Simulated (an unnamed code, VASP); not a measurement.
## Li27F28 (start site: F_i (8-fold void)): VASP beside the unnamed code

One calculation is typed for both programs; each brings its own data sets. How far apart do they land? The cell is taken from a series of runs on this material, whose earlier steps may have relaxed, scaled, displaced or heated it; both programs get it as it stands.

Method: plane waves, with VASP 6.6.1 beside it; HSE06, in the unnamed code.

**1. Set-up**

The cell holds 55 atoms: 27 Li and 28 F. Cell: a = 8.499 Å, b = 8.499 Å, c = 8.499 Å, α = 60.0°, β = 60.0°, γ = 60.0°. It derives from LiF (LiF (Fm-3m)). Nearest the centre at fractional (0.083, 0.750, 0.750): F55 at 1.18 Å, F54 at 1.75 Å, F35 at 1.76 Å, F36 at 1.76 Å, Li3 at 1.77 Å, Li7 at 1.84 Å, Li9 at 1.97 Å, Li18 at 1.98 Å. The cell carries charge +1.

As a file:

```xyz
55
Lattice="0.0000 6.0099 6.0099 6.0099 0.0000 6.0099 6.0099 6.0099 0.0000" Properties=species:S:1:pos:R:3 pbc="T T T"
Li    5.9956    6.0017    0.0133
Li    2.0142    7.9683    5.9926
Li    4.0346   10.0016    6.0331
Li    2.0142    5.8841    7.7469
Li    4.0352    8.0094    8.0254
Li    5.9808    3.9853    2.0086
Li    4.1991    6.0014   10.0334
Li    5.9957    1.9897    4.0256
Li    8.0242    9.7213    9.9122
Li    6.0032    8.0094    2.0154
Li    2.0142    4.0323    2.0565
Li    4.0427    5.9993    2.0253
Li    2.0142    2.2780    4.1408
Li    4.0427    4.0017    4.0231
Li    5.8393    6.0013    4.0236
Li    4.0576    2.0064    6.0395
Li    6.0037    3.9918    6.0331
Li    8.0241    6.1225    6.3134
Li    5.9956   10.0116    4.0231
Li    2.0142    6.0008    4.0241
Li    4.0427    7.9995    4.0256
Li    8.0241   10.0110    6.0237
Li    4.0427    6.0017    6.0232
Li    5.9808    8.0163    6.0395
Li    4.0575    3.9854    8.0184
Li    5.9957    5.9993    8.0352
Li    8.0241    8.0005    8.0342
F     2.0143    2.0010    2.0140
F     4.0027    3.9982    2.0224
F     6.0183    5.9852    2.0107
F     4.0201    2.0045    4.0396
F     6.0185    3.9861    4.0087
F     8.0242    6.5189    3.5059
F     6.0356    1.9926    6.0266
F     8.0241    3.9863    6.0386
F    10.0296    6.0162    6.0387
F     2.0142    4.0514    4.0315
F     4.0139    6.0004    4.0244
F     6.0183    8.0143    4.0396
F     4.0145    3.9981    6.0268
F     6.0185    6.0162    6.0388
F     8.0241    7.9987    6.0214
F     6.0356    3.9982    8.0323
F     8.0241    6.0081    8.0855
F    10.0237    8.0031    8.0316
F     2.0142    5.9934    5.9734
F     4.0028    8.0025    6.0266
F     6.0238   10.0079    6.0268
F     4.0201    5.9852    8.0204
F     6.0246    8.0031    8.0316
F     8.0241   10.0133    8.0360
F     6.0245    6.0004   10.0343
F     8.0241    7.9492   10.0266
F    10.0297    9.9960   10.0185
F     8.0241    5.4713    4.5536
```

**2. The unnamed code: single point, HSE06**

The unnamed code runs on its PAW soft_1 files.

A single point takes one fixed geometry, so differences don't come from the geometry; what else differs is listed under the comparison.

Input file input.yaml:

```yaml
crystal:
  checkpoint: "../qp1.hrelax.run"
  host: checkpoint
total_charge: 1
basis:
  ecutwfc: 420
  xc_grid: 2
hamiltonian:
  xc: hse06
  pseudopotentials: { kind: paw, paw: { folder: soft_1 } }
kpoints:
  mp_grid: { grid: [1, 1, 1] }
scf:
  occupations: { method: fermi_dirac, width: 0.01 }
  max_iter: 60
output:
  forces: true
  charged_corrections:
    epsilon: 2.09
    static_epsilon: 9.46
    defect_position: [0.083333, 0.75, 0.75]
  eigenvalues: true
  eigenstates: { localisation: true }
  populations: true
checkpoint:
  read: "../qp1.hrelax.run"
  write: "../qp1.hyb.run"
  compress: false
  write_wavefunctions: false
  write_every: 100000
```

The run is started by

```console
$ dft run input.yaml --threads 4 --pin off --max-ram 14131MiB --backend cpu --events-out ev --progress --plain --runs-dir out
```

Numbers of over 12 decimals in the logs are rounded to 6 here.

The log of the run:

```text
Warning: at least one further symmetry operation maps every atom of the structure, as the run holds it, onto an atom to within 1.36e-5 (fractional), and is not used: to satisfy it, and what else the atoms miss by up to 2.00e-5, twice crystal.symmetry.tolerance (1.0e-5), an atom would have to move by the tolerance or more, and atoms are only ever moved by less. The run uses 1 unitary operations. The run imposes no operation that its atoms and lattice do not hold. Figures that only the operations left out would make equal are not made equal, and some can differ by far more than the structure misses those operations by: [rest of the remark cut]
crystal.checkpoint: the structure is that of <dir>, a `relax` run, at its step 13: its result, under hse06 at a charge of 1 e; 55 atoms read, 0 with a starting moment; crystal.structure_sha256 for this input is
exact exchange: scf.exx.singularity resolves to wigner_seitz, which cuts the screened interaction at the faces of the exchange supercell's Wigner-Seitz cell, so that each pair interacts once, at the shortest of its separations (the periodic images that this leaves out come, for a point-like exchange hole, to about 0.064 eV on a filled level). The cut falls within the interaction's reach, and what an exchange supercel [...]
Engine: dft, aarch64-unknown-linux-gnu
Pseudopotentials: kind: paw
Pseudopotential: Li, paw, valence charge 3, recommended cutoff 420 eV (normal), soft_1/Li.paw
Pseudopotential: F, paw, valence charge 7, recommended cutoff 420 eV (normal), soft_1/F.paw
Functional definition: HSE06
  parameter a = 0.25
  parameter omega = 0.11/bohr
  exchange = pbe_x - a*pbe_x_sr(omega) + a*exact_x_sr(omega)
  correlation = pbe_c
Crystal: 55 atoms, lattice volume = 434.138 Å³
Basis set: ecut = 420 eV, 8441 PW (Γ), exchange–correlation on 120×120×120 points (8 copies of the dense FFT grid, shifted against one another)
Bands: 193, of which v1, the nominal top of the filled ones, is band 138 counted from 1 (137 counted from 0)
Symmetry: 1 space group operations
Space group: P1 (ITA 1), of the structure as read, at distance tolerance 7.6e-5 Å
k-points: 1
Non-local potential: Li, projectors of the file, l = 0: 3, l = 1: 2, l = 2: 1
Non-local potential: F, projectors of the file, l = 0: 2, l = 1: 2, l = 2: 1
PAW form: soft (Blöchl's): semilocal exchange-correlation on the pseudo side does not see the compensation charge
PAW frozen core: F, regenerated for the run's functional, and the local potential with it (the file was generated under x = pbe(κ = 0.804, μ = 0.219515), c = pbe(β = 0.066725))
PAW one-centre angular grid: Li, 110 points (default); XC on 160 Gauss nodes
PAW one-centre angular grid: F, 110 points (default); XC on 64 Gauss nodes
Initial density: read from a saved state, or passed on in memory by an earlier SCF of this step, an earlier step, the calling program or the single point that the run made first
Stability of the state it starts from, as read at its close in the unpolarized treatment: not read, because the functional holds exact exchange (a hybrid, or Hartree-Fock), whose exchange loop this test does not read (fock_operator)
Initial wavefunctions: those read from a saved state, or passed on in memory by an earlier step or the calling program
Functional: x = pbe(κ = 0.804, μ = 0.219515) + 0.25 (exact − pbe) at short range (hse, ω = 0.207870 Å⁻¹), c = pbe(β = 0.066725); HSE06 as pw.x's `hse` composes it (authors' and Libxc's form: `xc: wpbeh`)
[...]
iter 3 solved again at ethr=1.00e-12 eV; its pass at ethr=2.36e-12 eV (dr2=9.55e-11 eV) is discarded
SCF iter   3: F=-28239.111951 eV  HF=-28239.111951 eV  |F-HF|=0.00e0  |Δ(HF+E_count)|=   1.84e-9  Δρ=3.37e-7  dr2=1.58e-10  ethr=3.20e-12 (applied; sched 1.00e-12)  ⟨swp⟩=2.0  Hψ=671  notcnv=0
SCF 2 converged in 3 iterations: F = -28239.111951 eV  dr2 = 1.58e-10
  Residual-converged pass: ⟨swp⟩=3.0  Hψ=313  notcnv=0  max |occ|·‖R‖ = 1.9e-7 eV (tolerance 2.7e-7 eV)  dr2=1.60e-10  dr2_onsite=1.34e-11  max |Δocc| = 0.0e0
hybrid outer 2: dexx = +1.410e-10 eV, tail = 3.43e-10 eV, Δε = 1.23e-5 eV (about 7.31e-6 eV left of the loop's levels), ΔF = 6.77e-5 eV/Å (tail 4.34e-4)
hybrid SCF converged: 2 outer / 5 inner (+0 warm-up), last move |dexx| = 1.41e-10 eV, tail = 3.43e-10 eV
Stability not checked: this state was not tested for a lower state beside it, because the functional holds exact exchange (a hybrid, or Hartree-Fock), whose exchange loop this test does not read (fock_operator; see scf.lower_state_search)
Free energy (F): -28239.111951 eV
Frozen-core exchange: fock
Harris-Foulkes:  -28239.111951 eV  (|F-HF|=0.00e0)
Internal energy: -28239.111951 eV  (E = F + TS)
E sigma→0 (E₀):  -28239.111951 eV
Fermi energy:    1.390793 eV
--- Per-component energies (eV) ---
  E_band       = -3867.045619
  E_kinetic    = 6079.776515
  E_local      = -18056.511839  (includes V_loc(G=0)·N_el)
  E_nonlocal   = 1875.943461
  E_hartree    = 6299.609833
  E_xc         = -1947.711068
  E_vxc        = -2478.473443  (∫ρ·V_xc dr)
  E_exx        = -1060.663715  (= α·E_x^exact, valence–valence)
  E_paw        = -5819.175755  (= ΣΔE_a)
  E_vpaw       = -1765.699499  (= ΣTr[D̂ρ^β])
  E_aug_tail   = 0.026947  (compensation charges beyond the density's cutoff)
  E_ewald      = -15609.560792
  E_core_change = -0.845538  (= ΣΔE_core)
  E_smearing   = -0.000000  (= −TS)
  E_closure    = -0.000000  (closes the sum)
  E_deformation_potential = 15.990046  (in the stress; not in F)
  Σ components = -28239.111951   (vs F -28239.111951, Δ=-3.64e-12)
--- Forces (eV/Å), atoms counted from 1 ---
  atom   1  Li     0.00037229     0.00014995     0.00013326
  atom   2  F     -0.00013595    -0.00268403     0.00236221
  atom   3  Li     0.00006447    -0.00310472    -0.00082567
  atom   4  F      0.00171037     0.00036877    -0.00095497
  atom   5  Li     0.00139039    -0.00101288     0.00110635
  atom   6  F     -0.00082997    -0.00120892     0.00042640
  atom   7  Li     0.00012450     0.00013242    -0.00339917
  atom   8  F      0.00081271    -0.00125353     0.00138622
  atom   9  Li    -0.00200251     0.00030919    -0.00020187
  atom  10  F     -0.00073293     0.00155273    -0.00146695
  atom  11  Li    -0.00083162    -0.00038402    -0.00049386
  atom  12  F      0.00009074     0.00819994    -0.00811500
  atom  13  Li     0.00255002    -0.00060060     0.00037978
  atom  14  F     -0.00154736     0.00066394    -0.00054396
  atom  15  Li     0.00004631    -0.00083346     0.00013577
  atom  16  F      0.00018239     0.00488819    -0.00512364
  atom  17  Li    -0.00005531    -0.00559784     0.00113466
  atom  18  F      0.00120090     0.00164980    -0.00165518
  atom  19  Li     0.00188960     0.00022995    -0.00006062
  atom  20  F     -0.00008664     0.00636073    -0.00030112
  atom  21  Li    -0.00002712     0.00092111     0.00320699
  atom  22  F     -0.00316498     0.00046135    -0.00035406
  atom  23  Li    -0.00002424    -0.00017690     0.00094851
  atom  24  F     -0.00089559    -0.00073520     0.00150432
[...]
atom  48  F     -0.00009539     0.00044084     0.00100877
  atom  49  Li     0.00089668    -0.00052957    -0.00044415
  atom  50  F      0.00297190     0.00054906    -0.00025979
  atom  51  Li     0.00007237    -0.00028182     0.00079543
  atom  52  F     -0.00005241    -0.00556571     0.00172860
  atom  53  Li     0.00009063     0.00110070    -0.00113781
  atom  54  F      0.00102504     0.00137241    -0.00131979
  atom  55  F     -0.00014140    -0.00458218     0.00471724
  max |Σ_I F_I| component: 5.52e-5 eV/Å
--- Charged-cell corrections in eV (Makov–Payne, q = +1.000 e, ε = 2.090 of the electrons, 9.460 with the ions) ---
  F (periodic)     = -28239.111951  (uncorrected; the corrections below are reported, never added to it)
  E_corr1          = +1.314032  (monopole, q²α_M/2εL)
  F Makov-Payne    = n/a  (the rows are of the electrons' constant alone; dft place-levels tells what screens the charge)
  no potential alignment in this run, which stands beside a crystal: run the host's input off dft write-host-input, and read the two finished runs by dft place-levels (neither reads a slab, a wire or a sheet, whose cell leaves a vacuum)
--- Band table (eV) ---
  k-point 0: bands = [... 134 lower, -0.4430, -0.3951, -0.3943, -0.3815, 3.1588, 11.2950, 12.6410, 12.8571, ... 51 higher]
--- Löwdin populations: 55 sites ---
  site symbol       q [e]
     0     Li      2.2062
     1      F      7.6394
     2     Li      2.2053
     3      F      7.7403
     4     Li      2.2071
     5      F      7.7403
     6     Li      2.2037
     7      F      7.7403
     8     Li      2.2071
     9      F      7.7403
    10     Li      2.2073
    11      F      7.0582
    12     Li      2.2011
    13      F      7.7403
    14     Li      2.2062
    15      F      7.6366
    16     Li      2.2035
    17      F      7.7403
    18     Li      2.2071
    19      F      7.7426
    20     Li      2.2053
    21      F      7.7426
    22     Li      2.2062
    23      F      7.7403
[...]
47      F      7.7403
    48     Li      2.2073
    49      F      7.7426
    50     Li      2.2062
    51      F      7.7426
    52     Li      2.2049
    53      F      7.7403
    54      F      7.0560
  spilling = 0.004647 (of n_electrons = 276.000000)
```

It took 21 s on 4 threads of Arm Neoverse V1, shared host; peak memory 0.96 GiB.

(Part 1 of 2 ends here.)

[Lines on the potential files, build, host, timing and source positions are cut from VASP's logs without a mark.]

[Logs are printed without paths, hosts, clocks, repeated set-up lines and the standing remarks that a program may print on its own settings, such as how far it seeks lower states.]

[Hosts, paths, dates, database ids (printed as entryN), source tags and the programs' standing remarks are cut or masked in the printed files.]

[VASP runs that did not converge can be left out without a line of their own.]
